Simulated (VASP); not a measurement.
# WS2 (P6_3/mmc) in VASP: single point with PBE+U

Aim: the single point of WS2 with PBE+U.

Program: VASP 6.6.1. These are calculated values, not measurements. Logs are shortened: lines on timing, memory, paths and dates and some standing lists are left out, and cuts for length are marked.

## (1) The cell of the first run

It takes space group P6_3/mmc (No. 194, hexagonal). Conventional cell: a = 3.180 Å, b = 3.180 Å, c = 12.500 Å, α = 90.00°, β = 90.00°, γ = 120.00°. Within 3.2 Å of W (site symmetry -6m2) lie 6 S at 2.41 Å and 6 W at 3.18 Å. S (site symmetry 3m) has 3 W at 2.41 Å and 7 S at 3.12 to 3.18 Å within 3.2 Å.

## (2) Single point, PBE+U

Input file INCAR:

```
SYSTEM = WS2
PREC = Accurate ; ENCUT = 520
EDIFF = 1E-6 ; ISMEAR = 0
SIGMA = 0.01 ; LREAL = .False.
LASPH = .True. ; NELM = 150
ALGO = Normal ; ISIF = 2
LWAVE = .False. ; LCHARG = .False.
LMAXMIX = 4 ; LDAU = .True.
LDAUTYPE = 2 ; LDAUL = 2 -1
LDAUU = 1 0 ; LDAUJ = 0 0
LDAUPRINT = 1 ; GGA = PE
NBANDS = 35 ; LUSENCCL = .False.
```

Input file KPOINTS:

```
Automatic mesh
0
Gamma
  6 6 2
  0 0 0
```

Input file POSCAR:

```
WS2
1.0
    3.1800000000      0.0000000000      0.0000000000
   -1.5900000000      2.7539607840      0.0000000000
    0.0000000000      0.0000000000     12.5000000000
W S
2 4
Direct
    0.3333333333      0.6666666667      0.2500000000
    0.6666666667      0.3333333333      0.7500000000
    0.3333333333      0.6666666667      0.6250000000
    0.6666666667      0.3333333333      0.1250000000
    0.3333333333      0.6666666667      0.8750000000
    0.6666666667      0.3333333333      0.3750000000
```

Potentials or basis: VASP PAW PBE potentials, release 64 (W_sv, S).

The run is started by

```
cat potpaw_PBE.64/W_sv/POTCAR potpaw_PBE.64/S/POTCAR > POTCAR
mpirun -np 1 vasp_std > vasp.out
```

OUTCAR:

```text
SYSTEM = WS2
   PREC = Accurate
   ENCUT = 520
   EDIFF = 1E-6
   ISMEAR = 0
   LREAL = .False.
   LASPH = .True.
   NELM = 150
   ISIF = 2
   GGA = PE

 ion  position               nearest neighbor table
   1  0.333  0.667  0.250-   4 2.41   6 2.41   4 2.41   6 2.41   4 2.41   6 2.41
   2  0.667  0.333  0.750-   3 2.41   5 2.41   3 2.41   5 2.41   3 2.41   5 2.41
   3  0.333  0.667  0.625-   2 2.41   2 2.41   2 2.41
   4  0.667  0.333  0.125-   1 2.41   1 2.41   1 2.41
   5  0.333  0.667  0.875-   2 2.41   2 2.41   2 2.41
   6  0.667  0.333  0.375-   1 2.41   1 2.41   1 2.41

  LATTYP: Found a hexagonal cell.
 ALAT       =     3.1800000000
 C/A-ratio  =     3.9308176101

  Lattice vectors:

 A1 = (   3.1800000000,   0.0000000000,   0.0000000000)
 A2 = (  -1.5900000000,   2.7539607840,   0.0000000000)
 A3 = (   0.0000000000,   0.0000000000,  12.5000000000)

Analysis of symmetry for initial positions (statically):
=====================================================================
 Subroutine PRICEL returns:
 Original cell was already a primitive cell.

 Routine SETGRP: Setting up the symmetry group for a
 hexagonal supercell.

 Subroutine GETGRP returns: Found 24 space group operations
 (whereof 12 operations were pure point group operations)
 out of a pool of 24 trial point group operations.

The static configuration has the point symmetry D_3d.
 The point group associated with its full space group is D_6h.

Analysis of symmetry for dynamics (positions and initial velocities):
=====================================================================
 Subroutine PRICEL returns:
 Original cell was already a primitive cell.

 Routine SETGRP: Setting up the symmetry group for a
 hexagonal supercell.

 Subroutine GETGRP returns: Found 24 space group operations
 (whereof 12 operations were pure point group operations)
 out of a pool of 24 trial point group operations.

The dynamic configuration has the point symmetry D_3d.
 The point group associated with its full space group is D_6h.

 Subroutine INISYM returns: Found 24 space group operations
 (whereof 12 operations are pure point group operations),
 and found     1 'primitive' translations

----------------------------------------------------------------------------------------

                                     Primitive cell

  volume of cell :     109.4699

  direct lattice vectors                    reciprocal lattice vectors
     3.180000000  0.000000000  0.000000000     0.314465409  0.181556688 -0.000000000
    -1.590000000  2.753960784  0.000000000     0.000000000  0.363113377  0.000000000
     0.000000000  0.000000000 12.500000000     0.000000000 -0.000000000  0.080000000

  length of vectors
     3.180000000  3.180000000 12.500000000     0.363113377  0.363113377  0.080000000

  position of ions in fractional coordinates (direct lattice)
     0.333333333  0.666666667  0.250000000
     0.666666667  0.333333333  0.750000000
     0.333333333  0.666666667  0.625000000
     0.666666667  0.333333333  0.125000000
     0.333333333  0.666666667  0.875000000
     0.666666667  0.333333333  0.375000000

  ion indices of the primitive-cell ions
   primitive index   ion index
                 1           1
                 2           2
                 3           3
                 4           4
                 5           5
                 6           6

----------------------------------------------------------------------------------------

 KPOINTS: Automatic mesh

Automatic generation of k-mesh.
 Grid dimensions read from file:
 generate k-points for:    6    6    2

 Generating k-lattice:

  Cartesian coordinates                     Fractional coordinates (reciprocal lattice)
     0.052410901  0.030259448 -0.000000000     0.166666667  0.000000000  0.000000000
     0.000000000  0.060518896  0.000000000     0.000000000  0.166666667  0.000000000
     0.000000000 -0.000000000  0.040000000     0.000000000  0.000000000  0.500000000

  Length of vectors
     0.060518896  0.060518896  0.040000000

  Shift w.r.t. Gamma in fractional coordinates (k-lattice)
[... 51 lines left out ...]
   PSTRESS=    0.0 pullay stress
   NELECT =      52.0000    total number of electrons
   NUPDOWN=      -1.0000    fix difference up-down
   EMIN   =  10.00;   EMAX   =-10.00  energy-range for DOS
   EFERMI =   0.00;   METHOD = LEGACY
   ISMEAR =     0;   SIGMA  =   0.01  broadening in eV -4-tet -1-fermi 0-gaus
   EFERMI_NEDOS =   21; number of points for ismear=-14 and -15
   IALGO  =     38    algorithm
   IMIX   =      4    mixing-type and parameters
     AMIX     =   0.40;   BMIX     =  1.00
     AMIX_MAG =   1.60;   BMIX_MAG =  1.00
  volume/ion in A,a.u.               =      18.24       123.12
  Fermi-wavevector in a.u.,A,eV,Ry     =   1.277353  2.413847 22.199688  1.631631
  Thomas-Fermi vector in A             =   2.409958
   LORBIT       =      0    0 simple, 1 ext, 2 COOP (PROOUT), +10 PAW based schemes
 LDA+U is selected, type is set to LDAUTYPE =  2
   angular momentum for each species LDAUL =     2   -1
   U (eV)           for each species LDAUU =   1.0  0.0
   J (eV)           for each species LDAUJ =   0.0  0.0
   GGA     = PE    functional components
   LHFCALC =     F    Hartree Fock is set to
   AEXX    =    0.0000 exact exchange contribution
   IVDW    =     0    specifies the selected vdW correction
   LEPSILON=     F    determine dielectric tensor
   LRPA    =     F    only Hartree local field effects (RPA)
 non-spin polarized calculation
 Gauss-broadening in eV      SIGMA  =   0.01
  energy-cutoff  :      520.00
  volume of cell :      109.47
 maximum number of plane-waves:      2976
 NGX is ok and might be reduce to    24
   NGX = 11   NGY = 11   NGZ = 47

atom =   1  type =  1  l = 2

 onsite density matrix

spin component  1

  0.3412 -0.0000  0.0000  0.0000 -0.0000
 -0.0000  0.3279 -0.0000 -0.0000  0.0000
  0.0000 -0.0000  0.3629 -0.0000 -0.0000
  0.0000 -0.0000 -0.0000  0.3279 -0.0000
 -0.0000  0.0000 -0.0000 -0.0000  0.3412

spin component  2

  0.3412 -0.0000  0.0000  0.0000 -0.0000
 -0.0000  0.3279 -0.0000 -0.0000  0.0000
  0.0000 -0.0000  0.3629 -0.0000 -0.0000
  0.0000 -0.0000 -0.0000  0.3279 -0.0000
 -0.0000  0.0000 -0.0000 -0.0000  0.3412

 occupancies and eigenvectors

  o =  0.3279  v =  0.0000 -1.0000 -0.0000 -0.0000 -0.0000  0.0000  0.0000  0.0000  0.0000  0.0000      0.0000  0.0000  0.0000  0.0000  0.0000  0.0000  0.0000  0.0000  0.0000  0.0000
  o =  0.3279  v =  0.0000  0.0000  0.0000  0.0000  0.0000  0.0000 -1.0000 -0.0000 -0.0000 -0.0000      0.0000  0.0000  0.0000  0.0000  0.0000  0.0000  0.0000  0.0000  0.0000  0.0000
  o =  0.3279  v =  0.0000  0.0000 -0.0000 -1.0000  0.0000  0.0000  0.0000  0.0000  0.0000  0.0000      0.0000  0.0000  0.0000  0.0000  0.0000  0.0000  0.0000  0.0000  0.0000  0.0000
  o =  0.3279  v =  0.0000  0.0000  0.0000  0.0000  0.0000  0.0000  0.0000 -0.0000 -1.0000  0.0000      0.0000  0.0000  0.0000  0.0000  0.0000  0.0000  0.0000  0.0000  0.0000  0.0000
  o =  0.3412  v =  1.0000  0.0000  0.0000  0.0000  0.0000  0.0000  0.0000  0.0000  0.0000  0.0000      0.0000  0.0000  0.0000  0.0000  0.0000  0.0000  0.0000  0.0000  0.0000  0.0000
  o =  0.3412  v =  0.0000  0.0000  0.0000  0.0000  0.0000  1.0000  0.0000  0.0000  0.0000  0.0000      0.0000  0.0000  0.0000  0.0000  0.0000  0.0000  0.0000  0.0000  0.0000  0.0000
  o =  0.3412  v = -0.0000 -0.0000 -0.0000 -0.0000 -0.0000 -0.0000 -0.0000  0.0000  0.0000  1.0000      0.0000  0.0000  0.0000  0.0000  0.0000  0.0000  0.0000 -0.0000 -0.0000 -0.0000
  o =  0.3412  v = -0.0000 -0.0000  0.0000  0.0000  1.0000 -0.0000 -0.0000 -0.0000 -0.0000 -0.0000      0.0000  0.0000 -0.0000 -0.0000  0.0000  0.0000  0.0000  0.0000  0.0000  0.0000
  o =  0.3629  v =  0.0000  0.0000  0.0000  0.0000  0.0000  0.0000  0.0000 -1.0000 -0.0000  0.0000      0.0000  0.0000  0.0000  0.0000  0.0000  0.0000  0.0000  0.0000  0.0000  0.0000
  o =  0.3629  v =  0.0000  0.0000 -1.0000 -0.0000  0.0000  0.0000  0.0000  0.0000  0.0000  0.0000      0.0000  0.0000  0.0000  0.0000  0.0000  0.0000  0.0000  0.0000  0.0000  0.0000

atom =   2  type =  1  l = 2

 onsite density matrix

spin component  1

  0.3412 -0.0000  0.0000 -0.0000 -0.0000
 -0.0000  0.3279 -0.0000 -0.0000 -0.0000
  0.0000 -0.0000  0.3629  0.0000 -0.0000
 -0.0000 -0.0000  0.0000  0.3279 -0.0000
 -0.0000 -0.0000 -0.0000 -0.0000  0.3412

spin component  2

  0.3412 -0.0000  0.0000 -0.0000 -0.0000
 -0.0000  0.3279 -0.0000 -0.0000 -0.0000
  0.0000 -0.0000  0.3629  0.0000 -0.0000
 -0.0000 -0.0000  0.0000  0.3279 -0.0000
 -0.0000 -0.0000 -0.0000 -0.0000  0.3412

 occupancies and eigenvectors

  o =  0.3279  v =  0.0000 -1.0000 -0.0000 -0.0000 -0.0000  0.0000  0.0000  0.0000  0.0000  0.0000      0.0000  0.0000  0.0000  0.0000  0.0000  0.0000  0.0000  0.0000  0.0000  0.0000
  o =  0.3279  v =  0.0000  0.0000  0.0000  0.0000  0.0000  0.0000 -1.0000  0.0000 -0.0000  0.0000      0.0000  0.0000  0.0000  0.0000  0.0000  0.0000  0.0000  0.0000  0.0000  0.0000
  o =  0.3279  v =  0.0000  0.0000  0.0000  0.0000  0.0000  0.0000  0.0000  0.0000 -1.0000  0.0000      0.0000  0.0000  0.0000  0.0000  0.0000  0.0000  0.0000  0.0000  0.0000  0.0000
  o =  0.3279  v =  0.0000  0.0000  0.0000 -1.0000  0.0000  0.0000  0.0000  0.0000  0.0000  0.0000      0.0000  0.0000  0.0000  0.0000  0.0000  0.0000  0.0000  0.0000  0.0000  0.0000
  o =  0.3412  v =  1.0000  0.0000  0.0000  0.0000  0.0000  0.0000  0.0000  0.0000  0.0000  0.0000      0.0000  0.0000  0.0000  0.0000  0.0000  0.0000  0.0000  0.0000  0.0000  0.0000
  o =  0.3412  v =  0.0000  0.0000  0.0000  0.0000  0.0000  1.0000  0.0000  0.0000  0.0000  0.0000      0.0000  0.0000  0.0000  0.0000  0.0000  0.0000  0.0000  0.0000  0.0000  0.0000
  o =  0.3412  v = -0.0000 -0.0000  0.0000  0.0000  1.0000 -0.0000 -0.0000 -0.0000 -0.0000 -0.0000      0.0000  0.0000 -0.0000  0.0000  0.0000  0.0000  0.0000  0.0000  0.0000  0.0000
  o =  0.3412  v = -0.0000 -0.0000 -0.0000 -0.0000 -0.0000 -0.0000  0.0000  0.0000  0.0000  1.0000      0.0000  0.0000  0.0000  0.0000  0.0000  0.0000 -0.0000 -0.0000 -0.0000 -0.0000
  o =  0.3629  v =  0.0000  0.0000  0.0000  0.0000  0.0000  0.0000 -0.0000 -1.0000 -0.0000  0.0000      0.0000  0.0000  0.0000  0.0000  0.0000  0.0000  0.0000  0.0000  0.0000  0.0000
  o =  0.3629  v =  0.0000  0.0000 -1.0000  0.0000  0.0000  0.0000  0.0000  0.0000  0.0000  0.0000      0.0000  0.0000  0.0000  0.0000  0.0000  0.0000  0.0000  0.0000  0.0000  0.0000

 number of electron      52.0000006 magnetization

 Free energy of the ion-electron system (eV)
  ---------------------------------------------------
  ext. energy  EPLUGINS =         0.00000000
  ---------------------------------------------------
  free energy    TOTEN  =       -45.02940944 eV

  energy without entropy =      -45.02940944  energy(sigma->0) =      -45.02940944

 E-fermi :   7.4027     XC(G=0): -10.7746

 val. band max:        7.1560328502   @ k =   0.0000   0.0000   0.0000
 cond. band min:       8.2195898057   @ k =   0.1667   0.1667   0.0000
 fundamental gap:      1.0635569555
 Fermi energy:         7.4026528927

 k-point     1 :       0.0000    0.0000    0.0000
  band No.  band energies     occupation
      1     -67.6276      2.00000
      2     -67.6275      2.00000
      3     -31.8590      2.00000
      4     -31.8589      2.00000
      5     -31.7096      2.00000
      6     -31.7096      2.00000
[... 521 lines left out ...]
     34      11.9587      0.00000
     35      13.5445      0.00000

------------------------ aborting loop because EDIFF is reached ----------------------------------------

  FORCE on cell =-STRESS in cart. coord.  units (eV):
  Direction    XX          YY          ZZ          XY          YZ          ZX
  --------------------------------------------------------------------------------------
  -------------------------------------------------------------------------------------
  Total        1.6235095      1.6235095      2.9626110      0.0000000      0.0000000     -0.0000000
  in kB       23.7613178     23.7613178     43.3601058      0.0000000      0.0000000     -0.0000000
  external PRESSURE =      30.2942471 kB  Pullay stress =       0.0000000 kB

 VOLUME and BASIS-vectors are now :
 -----------------------------------------------------------------------------
  energy-cutoff  :      520.00
  volume of cell :      109.47
      direct lattice vectors                 reciprocal lattice vectors
     3.180000000  0.000000000  0.000000000     0.314465409  0.181556688 -0.000000000
    -1.590000000  2.753960784  0.000000000     0.000000000  0.363113377  0.000000000
     0.000000000  0.000000000 12.500000000     0.000000000 -0.000000000  0.080000000

 POSITION                                       TOTAL-FORCE (eV/Angst)
 -----------------------------------------------------------------------------------
     -0.00000      1.83597      3.12500         0.000000     -0.000000      0.000000
      1.59000      0.91799      9.37500        -0.000000      0.000000      0.000000
     -0.00000      1.83597      7.81250         0.000000     -0.000000     -0.226377
      1.59000      0.91799      1.56250        -0.000000     -0.000000     -0.226377
     -0.00000      1.83597     10.93750         0.000000     -0.000000      0.226377
      1.59000      0.91799      4.68750        -0.000000      0.000000      0.226377
 -----------------------------------------------------------------------------------
    total drift:                               -0.000000      0.000000     -0.000000

  FREE ENERGIE OF THE ION-ELECTRON SYSTEM (eV)
  ---------------------------------------------------
  free  energy   TOTEN  =       -45.0294094406 eV

  energy  without entropy=      -45.0294094406  energy(sigma->0) =      -45.02940944
```

Wall time 55 s (1 × NVIDIA H100 80GB with 1 thread of AMD EPYC 7R13 (Zen 3), shared host); peak memory 1.2 GiB.

Results:

* Free energy: -45.0294 eV
* Pressure: 3.0 GPa
* Largest force: 0.226 eV/Å
* Band gap on the k mesh: 1.06 eV (least direct gap 1.72 eV)

Forces on the atoms (eV/Å):
```
W    0.000  0.000  0.000
W    0.000  0.000  0.000
S    0.000  0.000 -0.226
S    0.000  0.000 -0.226
S    0.000  0.000  0.226
S    0.000  0.000  0.226
```

Eigenvalues of the final occupation matrices:
```csv
site,spin,trace,eigenvalues
site 1 d,1,1.70,0.33 0.33 0.34 0.34 0.36
site 1 d,2,1.70,0.33 0.33 0.34 0.34 0.36
site 2 d,1,1.70,0.33 0.33 0.34 0.34 0.36
site 2 d,2,1.70,0.33 0.33 0.34 0.34 0.36
```

Caveat: the cell stands under pressure; spin-orbit coupling is left out, which moves the levels of the heavy elements; this functional lacks dispersion, which binds layers or chains, so the pressure and a relaxed spacing across them are unreliable.
